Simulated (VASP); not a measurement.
# GaAg3 (R-3m) in VASP: a series of runs, part 2 of 2

VASP 6.6.1. The steps go on from the part before.

### Step 3. Single point, r2SCAN

Input file POSCAR:

```
GaAg3
1.0
    4.0812950000     -0.0204064750     -0.0204064750
   -0.0204064750      4.0812950000     -0.0204064750
   -0.0204064750     -0.0204064750      4.0812950000
Ga Ag
1 3
Direct
    0.0000000000      0.0000000000      0.0000000000
    0.5000000000      0.0000000000      0.5000000000
    0.0000000000      0.5000000000      0.5000000000
    0.5000000000      0.5000000000      0.0000000000
```

Input file INCAR.step1:

```
PREC = Accurate
ENCUT = 520
ISMEAR = 1
SIGMA = 0.01
LREAL = False
LASPH = True
NELM = 100
NBANDS = 31
GGA = PE
ALGO = Normal
EDIFF = 1E-4
LWAVE = True
LCHARG = False
```

Input file INCAR.step2:

```
PREC = Accurate
ENCUT = 520
EDIFF = 1E-6
ISMEAR = 1
SIGMA = 0.01
LREAL = False
LASPH = True
NELM = 100
ALGO = Normal
ISIF = 2
LWAVE = False
LCHARG = False
METAGGA = R2SCAN
LMIXTAU = True
NBANDS = 31
ISTART = 1
```

Input file KPOINTS:

```
regular mesh
0
Gamma
  9 9 9
```

Potentials or basis: VASP PAW PBE potentials, release 64 (Ga_d, Ag).

Launch:

```sh
$ cat potpaw_PBE.64/Ga_d/POTCAR potpaw_PBE.64/Ag/POTCAR > POTCAR
$ cp INCAR.step1 INCAR
$ mpirun -np 1 vasp_std > vasp.out
$ cp INCAR.step2 INCAR
$ mpirun -np 1 vasp_std > vasp.out
```

OUTCAR:

```text
PREC = Accurate
   ENCUT = 520
   EDIFF = 1E-6
   ISMEAR = 1
   LREAL = False
   LASPH = True
   NELM = 100
   ISIF = 2
   METAGGA = R2SCAN
   ISTART = 1

 ion  position               nearest neighbor table
   1  0.000  0.000  0.000-   2 2.87   3 2.87   4 2.87   3 2.87   2 2.87   4 2.87   4 2.90   2 2.90
                             2 2.90   4 2.90   3 2.90   3 2.90
   2  0.500  0.000  0.500-   1 2.87   3 2.87   4 2.87   4 2.87   1 2.87   3 2.87   4 2.90   1 2.90
                             1 2.90   3 2.90   4 2.90   3 2.90
   3  0.000  0.500  0.500-   1 2.87   2 2.87   4 2.87   1 2.87   4 2.87   2 2.87   2 2.90   1 2.90
                             2 2.90   4 2.90   4 2.90   1 2.90
   4  0.500  0.500  0.000-   1 2.87   2 2.87   3 2.87   2 2.87   3 2.87   1 2.87   2 2.90   2 2.90
                             1 2.90   3 2.90   3 2.90   1 2.90

  LATTYP: Found a trigonal (rhomboedric) cell.
 ALAT       =     4.0813970311
 COS(alpha) =    -0.0099745013

  Lattice vectors:

 A1 = (   4.0812950000,  -0.0204064750,  -0.0204064750)
 A2 = (  -0.0204064750,   4.0812950000,  -0.0204064750)
 A3 = (  -0.0204064750,  -0.0204064750,   4.0812950000)

Analysis of symmetry for initial positions (statically):
=====================================================================
 Subroutine PRICEL returns:
 Original cell was already a primitive cell.

 Routine SETGRP: Setting up the symmetry group for a
 trigonal (rhombohedral) supercell.

 Subroutine GETGRP returns: Found 12 space group operations
 (whereof 12 operations were pure point group operations)
 out of a pool of 12 trial point group operations.

The static configuration has the point symmetry D_3d.

Analysis of symmetry for dynamics (positions and initial velocities):
=====================================================================
 Subroutine PRICEL returns:
 Original cell was already a primitive cell.

 Routine SETGRP: Setting up the symmetry group for a
 trigonal (rhombohedral) supercell.

 Subroutine GETGRP returns: Found 12 space group operations
 (whereof 12 operations were pure point group operations)
 out of a pool of 12 trial point group operations.

The dynamic configuration has the point symmetry D_3d.

 Subroutine INISYM returns: Found 12 space group operations
 (whereof 12 operations are pure point group operations),
 and found     1 'primitive' translations

----------------------------------------------------------------------------------------

                                     Primitive cell

  volume of cell :      67.9769

  direct lattice vectors                    reciprocal lattice vectors
     4.081295000 -0.020406475 -0.020406475     0.245032582  0.001231320  0.001231320
    -0.020406475  4.081295000 -0.020406475     0.001231320  0.245032582  0.001231320
    -0.020406475 -0.020406475  4.081295000     0.001231320  0.001231320  0.245032582

  length of vectors
     4.081397031  4.081397031  4.081397031     0.245038770  0.245038770  0.245038770

  position of ions in fractional coordinates (direct lattice)
     0.000000000  0.000000000  0.000000000
     0.500000000  1.000000000  0.500000000
     1.000000000  0.500000000  0.500000000
     0.500000000  0.500000000  0.000000000

  ion indices of the primitive-cell ions
   primitive index   ion index
                 1           1
[... 29 lines left out ...]

 Following reciprocal coordinates:
            Coordinates               Weight
  0.000000  0.000000  0.000000      1.000000
  0.111111  0.000000  0.000000      6.000000
  0.222222  0.000000  0.000000      6.000000
  0.333333  0.000000  0.000000      6.000000
  0.444444  0.000000  0.000000      6.000000
  0.111111  0.111111 -0.000000      6.000000
[... 16 lines left out ...]
 -0.333333  0.333333  0.000000      6.000000
  0.444444  0.444444  0.000000      6.000000
 [... further k-points ...]
   k-points           NKPTS =     85   k-points in BZ     NKDIM =     85   number of bands    NBANDS=     31
   number of dos      NEDOS =    301   number of ions     NIONS =      4
   total plane-waves  NPLWV =  27000
   dimension x,y,z NGX =    30 NGY =   30 NGZ =   30
   dimension x,y,z NGXF=    60 NGYF=   60 NGZF=   60
   ions per type =               1   3
   NGX,Y,Z   is equivalent  to a cutoff of  12.22, 12.22, 12.22 a.u.
   NGXF,Y,Z  is equivalent  to a cutoff of  24.44, 24.44, 24.44 a.u.
 SYSTEM =  unknown system
   PREC   = accura    normal or accurate (medium, high low for compatibility)
   ISTART =      1    job   : 0-new  1-cont  2-samecut
   ICHARG =      0    charge: 1-file 2-atom 10-const
   ISPIN  =      1    spin polarized calculation?
   LNONCOLLINEAR =      F non collinear calculations
   LSORBIT =      F    spin-orbit coupling
   LASPH  =      T    aspherical Exc in radial PAW
   ENCUT  =  520.0 eV  38.22 Ry    6.18 a.u.   7.59  7.59  7.59*2*pi/ulx,y,z
   NELM   =    100;   NELMIN=  2; NELMDL=  0     # of ELM steps
   EDIFF  = 0.1E-05   stopping-criterion for ELM
   LREAL  =      F    real-space projection
   EDIFFG = 0.1E-04   stopping-criterion for IOM
   NSW    =      0    number of steps for IOM
   IBRION =     -1    ionic relax: 0-MD 1-quasi-New 2-CG
   NFREE  =      0    steps in history (QN), initial steepest desc. (CG)
   ISIF   =      2    stress and relaxation
   ISYM   =      2    0-nonsym 1-usesym 2-fastsym
   POTIM  = 0.5000    time-step for ionic-motion
   TEBEG  =    0.0;   TEEND  =   0.0 temperature during run
   PSTRESS=    0.0 pullay stress
   NELECT =      46.0000    total number of electrons
   NUPDOWN=      -1.0000    fix difference up-down
   EMIN   =  10.00;   EMAX   =-10.00  energy-range for DOS
   EFERMI =   0.00;   METHOD = LEGACY
   ISMEAR =     1;   SIGMA  =   0.01  broadening in eV -4-tet -1-fermi 0-gaus
   EFERMI_NEDOS =   21; number of points for ismear=-14 and -15
   IALGO  =     38    algorithm
   IMIX   =      4    mixing-type and parameters
     AMIX     =   0.40;   BMIX     =  1.00
     AMIX_MAG =   1.60;   BMIX_MAG =  1.00
  volume/ion in A,a.u.               =      16.99       114.68
  Fermi-wavevector in a.u.,A,eV,Ry     =   1.437277  2.716059 28.106425  2.065764
  Thomas-Fermi vector in A             =   2.556372
   LORBIT       =      0    0 simple, 1 ext, 2 COOP (PROOUT), +10 PAW based schemes
   METAGGA = R2SCAN    functional components
   LHFCALC =     F    Hartree Fock is set to
   AEXX    =    0.0000 exact exchange contribution
   IVDW    =     0    specifies the selected vdW correction
   LEPSILON=     F    determine dielectric tensor
   LRPA    =     F    only Hartree local field effects (RPA)
 non-spin polarized calculation
 Methfessel and Paxton  Order N= 1 SIGMA  =   0.01
  energy-cutoff  :      520.00
  volume of cell :       67.98
 maximum number of plane-waves:      1848
   NGX = 15   NGY = 15   NGZ = 15

 number of electron      46.0000025 magnetization

 Free energy of the ion-electron system (eV)
  ---------------------------------------------------
  ext. energy  EPLUGINS =         0.00000000
  ---------------------------------------------------
  free energy    TOTEN  =       -75.39278623 eV

  energy without entropy =      -75.39275855  energy(sigma->0) =      -75.39277700

 E-fermi :   8.2935     XC(G=0): -13.0026

 val. band max:        8.2928600973   @ k =  -0.4444   0.2222  -0.0000
 cond. band min:       8.3008228061   @ k =   0.4444   0.2222   0.1111
 fundamental gap:      0.0079627088
 Fermi energy:         8.2934562377

 k-point     1 :       0.0000    0.0000    0.0000
  band No.  band energies     occupation
      1      -7.4444      2.00000
      2      -7.4444      2.00000
      3      -7.4352      2.00000
      4      -7.4352      2.00000
      5      -7.4332      2.00000
      6      -1.7267      2.00000
[... 805 lines left out ...]
     30      16.2205      0.00000
     31      17.4575      0.00000

 [... further k-points ...]

------------------------ aborting loop because EDIFF is reached ----------------------------------------

  FORCE on cell =-STRESS in cart. coord.  units (eV):
  Direction    XX          YY          ZZ          XY          YZ          ZX
  --------------------------------------------------------------------------------------
  -------------------------------------------------------------------------------------
  Total       -0.1086439     -0.1086439     -0.1086439      0.1361969      0.1361969      0.1361969
  in kB       -2.5606770     -2.5606770     -2.5606770      3.2100842      3.2100842      3.2100842
  external PRESSURE =      -2.5606770 kB  Pullay stress =       0.0000000 kB

 VOLUME and BASIS-vectors are now :
 -----------------------------------------------------------------------------
  energy-cutoff  :      520.00
  volume of cell :       67.98
      direct lattice vectors                 reciprocal lattice vectors
     4.081295000 -0.020406475 -0.020406475     0.245032582  0.001231320  0.001231320
    -0.020406475  4.081295000 -0.020406475     0.001231320  0.245032582  0.001231320
    -0.020406475 -0.020406475  4.081295000     0.001231320  0.001231320  0.245032582

 POSITION                                       TOTAL-FORCE (eV/Angst)
 -----------------------------------------------------------------------------------
      0.00000      0.00000      0.00000        -0.000000      0.000000      0.000000
      2.03044     -0.02041      2.03044        -0.000000     -0.000000     -0.000000
     -0.02041      2.03044      2.03044         0.000000      0.000000      0.000000
      2.03044      2.03044     -0.02041         0.000000      0.000000      0.000000
 -----------------------------------------------------------------------------------
    total drift:                                0.000000      0.000000     -0.000000

  FREE ENERGIE OF THE ION-ELECTRON SYSTEM (eV)
  ---------------------------------------------------
  free  energy   TOTEN  =       -75.3927862286 eV

  energy  without entropy=      -75.3927585478  energy(sigma->0) =      -75.39277700
```

It took 5.2 min on 1 thread of Intel Xeon 6975P-C (Granite Rapids), shared host; peak memory 0.28 GiB.

What came out:

| Property | Result |
| --- | --- |
| Free energy | -75.3928 eV |
| Pressure | -0.3 GPa |
| Band gap on the k mesh | zero (bands 23 and 24 overlap by 3.98 eV) |

Stress tensor (GPa, compression positive):
```
-0.26  0.32  0.32
 0.32 -0.26  0.32
 0.32  0.32 -0.26
```

Levels at points of the mesh, in eV from the Fermi level:
```csv
k point,band 21,band 22,band 23,band 24,band 25,band 26
"(0.00, 0.00, 0.00)",-3.51,-0.44,-0.39,-0.39,2.15,5.24
```

Caveat: the PAW data sets were made with another functional, which shifts forces and pressure a little.

The gap in the log of VASP goes by the Fermi energy; the results here count the filled bands.